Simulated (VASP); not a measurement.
# SrNbO3 (Pm-3m) in VASP: single point with r2SCAN

Aim: the single point of SrNbO3 with r2SCAN.

All numbers are computed with VASP 6.6.1; they aren't measurements. Logs are shortened: lines on timing, memory, paths and dates and some standing lists are left out, and cuts for length are marked.

**1. The cell of the first run**

It takes space group Pm-3m (No. 221, cubic). The conventional cell has a = 4.070 Å, b = 4.070 Å, c = 4.070 Å, α = 90.00°, β = 90.00°, γ = 90.00°. Sr (site symmetry m-3m) has 12 O at 2.88 Å and 8 Nb at 3.52 Å within 3.8 Å. Nb (site symmetry m-3m) has 6 O at 2.03 Å within 2.7 Å. Within 2.7 Å of O (site symmetry 4/mmm) lie 2 Nb at 2.03 Å.

**2. Single point, r2SCAN**

Contents of POSCAR:

```
SrNbO3
1.0
    4.0696897567      0.0000000000      0.0000000000
    0.0000000000      4.0696897567      0.0000000000
    0.0000000000      0.0000000000      4.0696897567
Sr Nb O
1 1 3
Direct
    0.5000000000      0.5000000000      0.5000000000
    0.0000000000      0.0000000000      0.0000000000
    0.0000000000      0.5000000000      0.0000000000
    0.0000000000      0.0000000000      0.5000000000
    0.5000000000      0.0000000000      0.0000000000
```

Contents of INCAR.step1:

```
PREC = Accurate ; ENCUT = 520
ISMEAR = 0 ; SIGMA = 0.1
LREAL = False ; LASPH = True
NELM = 80 ; NBANDS = 28
GGA = PE ; ALGO = Normal
EDIFF = 1E-4 ; LWAVE = True
LCHARG = False
```

Contents of INCAR.step2:

```
PREC = Accurate ; ENCUT = 520
EDIFF = 1E-6 ; ISMEAR = 0
SIGMA = 0.1 ; LREAL = False
LASPH = True ; NELM = 80
ALGO = Normal ; ISIF = 2
LWAVE = False ; LCHARG = False
METAGGA = R2SCAN ; LMIXTAU = True
NBANDS = 28 ; ISTART = 1
```

Contents of KPOINTS:

```
regular mesh
0
Gamma
  4 4 4
```

Potentials or basis: VASP PAW PBE potentials, release 64 (Sr_sv, Nb_sv, O).

On the command line:

```
cat potpaw_PBE.64/Sr_sv/POTCAR potpaw_PBE.64/Nb_sv/POTCAR potpaw_PBE.64/O/POTCAR > POTCAR
cp INCAR.step1 INCAR
mpirun -np 1 vasp_std > vasp.out
cp INCAR.step2 INCAR
mpirun -np 1 vasp_std > vasp.out
```

OUTCAR:

```text
PREC = Accurate
   ENCUT = 520
   EDIFF = 1E-6
   ISMEAR = 0
   LREAL = False
   LASPH = True
   NELM = 80
   ISIF = 2
   METAGGA = R2SCAN
   ISTART = 1

 ion  position               nearest neighbor table
   1  0.500  0.500  0.500-   3 2.88   4 2.88   5 2.88   3 2.88   5 2.88   4 2.88   5 2.88   5 2.88
                             3 2.88   4 2.88   3 2.88   4 2.88   2 3.52   2 3.52   2 3.52   2 3.52
   2  0.000  0.000  0.000-   3 2.03   4 2.03   5 2.03   4 2.03   3 2.03   5 2.03   1 3.52   1 3.52
                             1 3.52   1 3.52   1 3.52   1 3.52   1 3.52   1 3.52
   3  0.000  0.500  0.000-   2 2.03   2 2.03   1 2.88   1 2.88   1 2.88   1 2.88
   4  0.000  0.000  0.500-   2 2.03   2 2.03   1 2.88   1 2.88   1 2.88   1 2.88
   5  0.500  0.000  0.000-   2 2.03   2 2.03   1 2.88   1 2.88   1 2.88   1 2.88

  LATTYP: Found a simple cubic cell.
 ALAT       =     4.0696897567

  Lattice vectors:

 A1 = (   4.0696897567,   0.0000000000,   0.0000000000)
 A2 = (   0.0000000000,   4.0696897567,   0.0000000000)
 A3 = (   0.0000000000,   0.0000000000,   4.0696897567)

Analysis of symmetry for initial positions (statically):
=====================================================================
 Subroutine PRICEL returns:
 Original cell was already a primitive cell.

 Routine SETGRP: Setting up the symmetry group for a
 simple cubic supercell.

 Subroutine GETGRP returns: Found 48 space group operations
 (whereof 48 operations were pure point group operations)
 out of a pool of 48 trial point group operations.

The static configuration has the point symmetry O_h .

Analysis of symmetry for dynamics (positions and initial velocities):
=====================================================================
 Subroutine PRICEL returns:
 Original cell was already a primitive cell.

 Routine SETGRP: Setting up the symmetry group for a
 simple cubic supercell.

 Subroutine GETGRP returns: Found 48 space group operations
 (whereof 48 operations were pure point group operations)
 out of a pool of 48 trial point group operations.

The dynamic configuration has the point symmetry O_h .

 Subroutine INISYM returns: Found 48 space group operations
 (whereof 48 operations are pure point group operations),
 and found     1 'primitive' translations

----------------------------------------------------------------------------------------

                                     Primitive cell

  volume of cell :      67.4037

  direct lattice vectors                    reciprocal lattice vectors
     4.069689757  0.000000000  0.000000000     0.245718976  0.000000000  0.000000000
     0.000000000  4.069689757  0.000000000     0.000000000  0.245718976  0.000000000
     0.000000000  0.000000000  4.069689757     0.000000000  0.000000000  0.245718976

  length of vectors
     4.069689757  4.069689757  4.069689757     0.245718976  0.245718976  0.245718976

  position of ions in fractional coordinates (direct lattice)
     0.500000000  0.500000000  0.500000000
     0.000000000  0.000000000  0.000000000
     0.000000000  0.500000000  0.000000000
     0.000000000  0.000000000  0.500000000
     0.500000000  0.000000000  0.000000000

  ion indices of the primitive-cell ions
   primitive index   ion index
                 1           1
                 2           2
                 3           3
                 4           4
                 5           5

----------------------------------------------------------------------------------------

 KPOINTS: regular mesh

Automatic generation of k-mesh.
 Grid dimensions read from file:
 generate k-points for:    4    4    4

 Generating k-lattice:

  Cartesian coordinates                     Fractional coordinates (reciprocal lattice)
     0.061429744  0.000000000  0.000000000     0.250000000  0.000000000  0.000000000
     0.000000000  0.061429744  0.000000000     0.000000000  0.250000000  0.000000000
     0.000000000  0.000000000  0.061429744     0.000000000  0.000000000  0.250000000

  Length of vectors
     0.061429744  0.061429744  0.061429744

  Shift w.r.t. Gamma in fractional coordinates (k-lattice)
     0.000000000  0.000000000  0.000000000

 Subroutine IBZKPT returns following result:
 ===========================================

 Found     10 irreducible k-points:

 Following reciprocal coordinates:
            Coordinates               Weight
  0.000000  0.000000  0.000000      1.000000
  0.250000  0.000000  0.000000      6.000000
  0.500000  0.000000  0.000000      3.000000
  0.250000  0.250000  0.000000     12.000000
  0.500000  0.250000  0.000000     12.000000
  0.500000  0.500000  0.000000      3.000000
  0.250000  0.250000  0.250000      8.000000
  0.500000  0.250000  0.250000     12.000000
  0.500000  0.500000  0.250000      6.000000
  0.500000  0.500000  0.500000      1.000000
   k-points           NKPTS =     10   k-points in BZ     NKDIM =     10   number of bands    NBANDS=     28
   number of dos      NEDOS =    301   number of ions     NIONS =      5
   total plane-waves  NPLWV =  27000
   dimension x,y,z NGX =    30 NGY =   30 NGZ =   30
   dimension x,y,z NGXF=    60 NGYF=   60 NGZF=   60
   ions per type =               1   1   3
   NGX,Y,Z   is equivalent  to a cutoff of  12.25, 12.25, 12.25 a.u.
   NGXF,Y,Z  is equivalent  to a cutoff of  24.51, 24.51, 24.51 a.u.
 SYSTEM =  unknown system
   PREC   = accura    normal or accurate (medium, high low for compatibility)
   ISTART =      1    job   : 0-new  1-cont  2-samecut
   ICHARG =      0    charge: 1-file 2-atom 10-const
   ISPIN  =      1    spin polarized calculation?
   LNONCOLLINEAR =      F non collinear calculations
   LSORBIT =      F    spin-orbit coupling
   LASPH  =      T    aspherical Exc in radial PAW
   ENCUT  =  520.0 eV  38.22 Ry    6.18 a.u.   7.57  7.57  7.57*2*pi/ulx,y,z
   NELM   =     80;   NELMIN=  2; NELMDL=  0     # of ELM steps
   EDIFF  = 0.1E-05   stopping-criterion for ELM
   LREAL  =      F    real-space projection
   EDIFFG = 0.1E-04   stopping-criterion for IOM
   NSW    =      0    number of steps for IOM
   IBRION =     -1    ionic relax: 0-MD 1-quasi-New 2-CG
   NFREE  =      0    steps in history (QN), initial steepest desc. (CG)
   ISIF   =      2    stress and relaxation
   ISYM   =      2    0-nonsym 1-usesym 2-fastsym
   POTIM  = 0.5000    time-step for ionic-motion
   TEBEG  =    0.0;   TEEND  =   0.0 temperature during run
   PSTRESS=    0.0 pullay stress
   NELECT =      41.0000    total number of electrons
   NUPDOWN=      -1.0000    fix difference up-down
   EMIN   =  10.00;   EMAX   =-10.00  energy-range for DOS
   EFERMI =   0.00;   METHOD = LEGACY
   ISMEAR =     0;   SIGMA  =   0.10  broadening in eV -4-tet -1-fermi 0-gaus
   EFERMI_NEDOS =   21; number of points for ismear=-14 and -15
   IALGO  =     38    algorithm
   IMIX   =      4    mixing-type and parameters
     AMIX     =   0.40;   BMIX     =  1.00
     AMIX_MAG =   1.60;   BMIX_MAG =  1.00
  volume/ion in A,a.u.               =      13.48        90.97
  Fermi-wavevector in a.u.,A,eV,Ry     =   1.387101  2.621241 26.178286  1.924050
  Thomas-Fermi vector in A             =   2.511354
   LORBIT       =      0    0 simple, 1 ext, 2 COOP (PROOUT), +10 PAW based schemes
   METAGGA = R2SCAN    functional components
   LHFCALC =     F    Hartree Fock is set to
   AEXX    =    0.0000 exact exchange contribution
   IVDW    =     0    specifies the selected vdW correction
   LEPSILON=     F    determine dielectric tensor
   LRPA    =     F    only Hartree local field effects (RPA)
 non-spin polarized calculation
 Gauss-broadening in eV      SIGMA  =   0.10
  energy-cutoff  :      520.00
  volume of cell :       67.40
 maximum number of plane-waves:      1856
   NGX = 15   NGY = 15   NGZ = 15

 number of electron      40.9999976 magnetization

 Free energy of the ion-electron system (eV)
  ---------------------------------------------------
  ext. energy  EPLUGINS =         0.00000000
  ---------------------------------------------------
  free energy    TOTEN  =       -73.28599712 eV

  energy without entropy =      -73.26167907  energy(sigma->0) =      -73.27383809

 E-fermi :   7.7788     XC(G=0): -11.5776

 val. band max:        7.7334103395   @ k =   0.2500   0.2500   0.0000
 cond. band min:       7.8715519508   @ k =   0.2500   0.2500   0.0000
 fundamental gap:      0.1381416114
 Fermi energy:         7.7787824210

 k-point     1 :       0.0000    0.0000    0.0000
  band No.  band energies     occupation
      1     -51.1908      2.00000
      2     -30.4836      2.00000
      3     -26.6125      2.00000
      4     -26.6125      2.00000
      5     -26.6125      2.00000
      6     -14.2233      2.00000
[... 20 lines left out ...]
     27      10.4509      0.00000
     28      10.4509      0.00000

 k-point     2 :       0.2500    0.0000    0.0000
  band No.  band energies     occupation
      1     -51.1896      2.00000
      2     -30.4789      2.00000
      3     -26.6910      2.00000
      4     -26.6100      2.00000
      5     -26.6100      2.00000
      6     -14.2723      2.00000
[... 20 lines left out ...]
     27      10.7933      0.00000
     28      12.2741      0.00000

 k-point     3 :       0.5000    0.0000    0.0000
  band No.  band energies     occupation
      1     -51.1884      2.00000
      2     -30.4743      2.00000
      3     -26.7672      2.00000
      4     -26.6076      2.00000
      5     -26.6076      2.00000
      6     -14.3990      2.00000
[... 20 lines left out ...]
     27      11.9038      0.00000
     28      12.4528      0.00000

 k-point     4 :       0.2500    0.2500    0.0000
  band No.  band energies     occupation
      1     -51.1884      2.00000
      2     -30.4733      2.00000
      3     -26.6911      2.00000
      4     -26.6888      2.00000
      5     -26.6077      2.00000
      6     -14.1216      2.00000
[... 144 lines left out ...]
     27      12.1806      0.00000
     28      13.1208      0.00000

 k-point     9 :       0.5000    0.5000    0.2500
  band No.  band energies     occupation
      1     -51.1847      2.00000
      2     -30.4562      2.00000
      3     -26.7646      2.00000
      4     -26.7646      2.00000
      5     -26.6834      2.00000
      6     -13.3973      2.00000
[... 20 lines left out ...]
     27      12.6054      0.00000
     28      13.5740      0.00000

 k-point    10 :       0.5000    0.5000    0.5000
  band No.  band energies     occupation
      1     -51.1835      2.00000
      2     -30.4512      2.00000
      3     -26.7616      2.00000
      4     -26.7616      2.00000
      5     -26.7616      2.00000
      6     -12.8681      2.00000
[... 20 lines left out ...]
     27      13.3651      0.00000
     28      13.5197      0.00000

------------------------ aborting loop because EDIFF is reached ----------------------------------------

  FORCE on cell =-STRESS in cart. coord.  units (eV):
  Direction    XX          YY          ZZ          XY          YZ          ZX
  --------------------------------------------------------------------------------------
  -------------------------------------------------------------------------------------
  Total       -1.5058372     -1.5058372     -1.5058372      0.0000000      0.0000000      0.0000000
  in kB      -35.7935430    -35.7935430    -35.7935430      0.0000000      0.0000000      0.0000000
  external PRESSURE =     -35.7935430 kB  Pullay stress =       0.0000000 kB

 VOLUME and BASIS-vectors are now :
 -----------------------------------------------------------------------------
  energy-cutoff  :      520.00
  volume of cell :       67.40
      direct lattice vectors                 reciprocal lattice vectors
     4.069689757  0.000000000  0.000000000     0.245718976  0.000000000  0.000000000
     0.000000000  4.069689757  0.000000000     0.000000000  0.245718976  0.000000000
     0.000000000  0.000000000  4.069689757     0.000000000  0.000000000  0.245718976

 POSITION                                       TOTAL-FORCE (eV/Angst)
 -----------------------------------------------------------------------------------
      2.03484      2.03484      2.03484         0.000000      0.000000      0.000000
      0.00000      0.00000      0.00000         0.000000      0.000000      0.000000
      0.00000      2.03484      0.00000         0.000000      0.000000      0.000000
      0.00000      0.00000      2.03484         0.000000      0.000000      0.000000
      2.03484      0.00000      0.00000         0.000000      0.000000      0.000000
 -----------------------------------------------------------------------------------
    total drift:                                0.000000     -0.000000      0.000000

  FREE ENERGIE OF THE ION-ELECTRON SYSTEM (eV)
  ---------------------------------------------------
  free  energy   TOTEN  =       -73.2859971158 eV

  energy  without entropy=      -73.2616790732  energy(sigma->0) =      -73.27383809
```

Run time: 43 s. Hardware: 1 thread of Intel Xeon 6975P-C (Granite Rapids), shared host; peak memory 0.17 GiB.

What came out:

- Free energy: -73.2860 eV
- Pressure: -3.6 GPa
- Band gap on the k mesh: zero (an odd number of electrons rules out a gap without spin polarisation)

Levels at points of the mesh, in eV from the Fermi level:
```csv
k point,band 17,band 18,band 19,band 20,band 21,band 22,band 23,band 24
"(0.00, 0.00, 0.00)",-5.19,-4.56,-4.56,-4.56,-1.32,-1.32,-1.32,1.73
"(0.50, 0.00, 0.00)",-6.28,-5.83,-4.78,-4.78,-1.06,1.18,1.18,2.68
"(0.50, 0.50, 0.00)",-5.59,-5.59,-5.29,-4.18,1.22,1.22,2.10,3.29
"(0.50, 0.50, 0.50)",-7.84,-4.11,-4.11,-4.11,2.41,2.41,2.41,3.04
```

Caveat: the k points lie up to 0.39 Å⁻¹ apart, too coarse for converged energies and pressures of a metal; the PAW data sets were made with another functional, which shifts forces and pressure a little; an odd number of electrons without spin polarisation forces a metal; a magnetic or distorted state may lie lower.
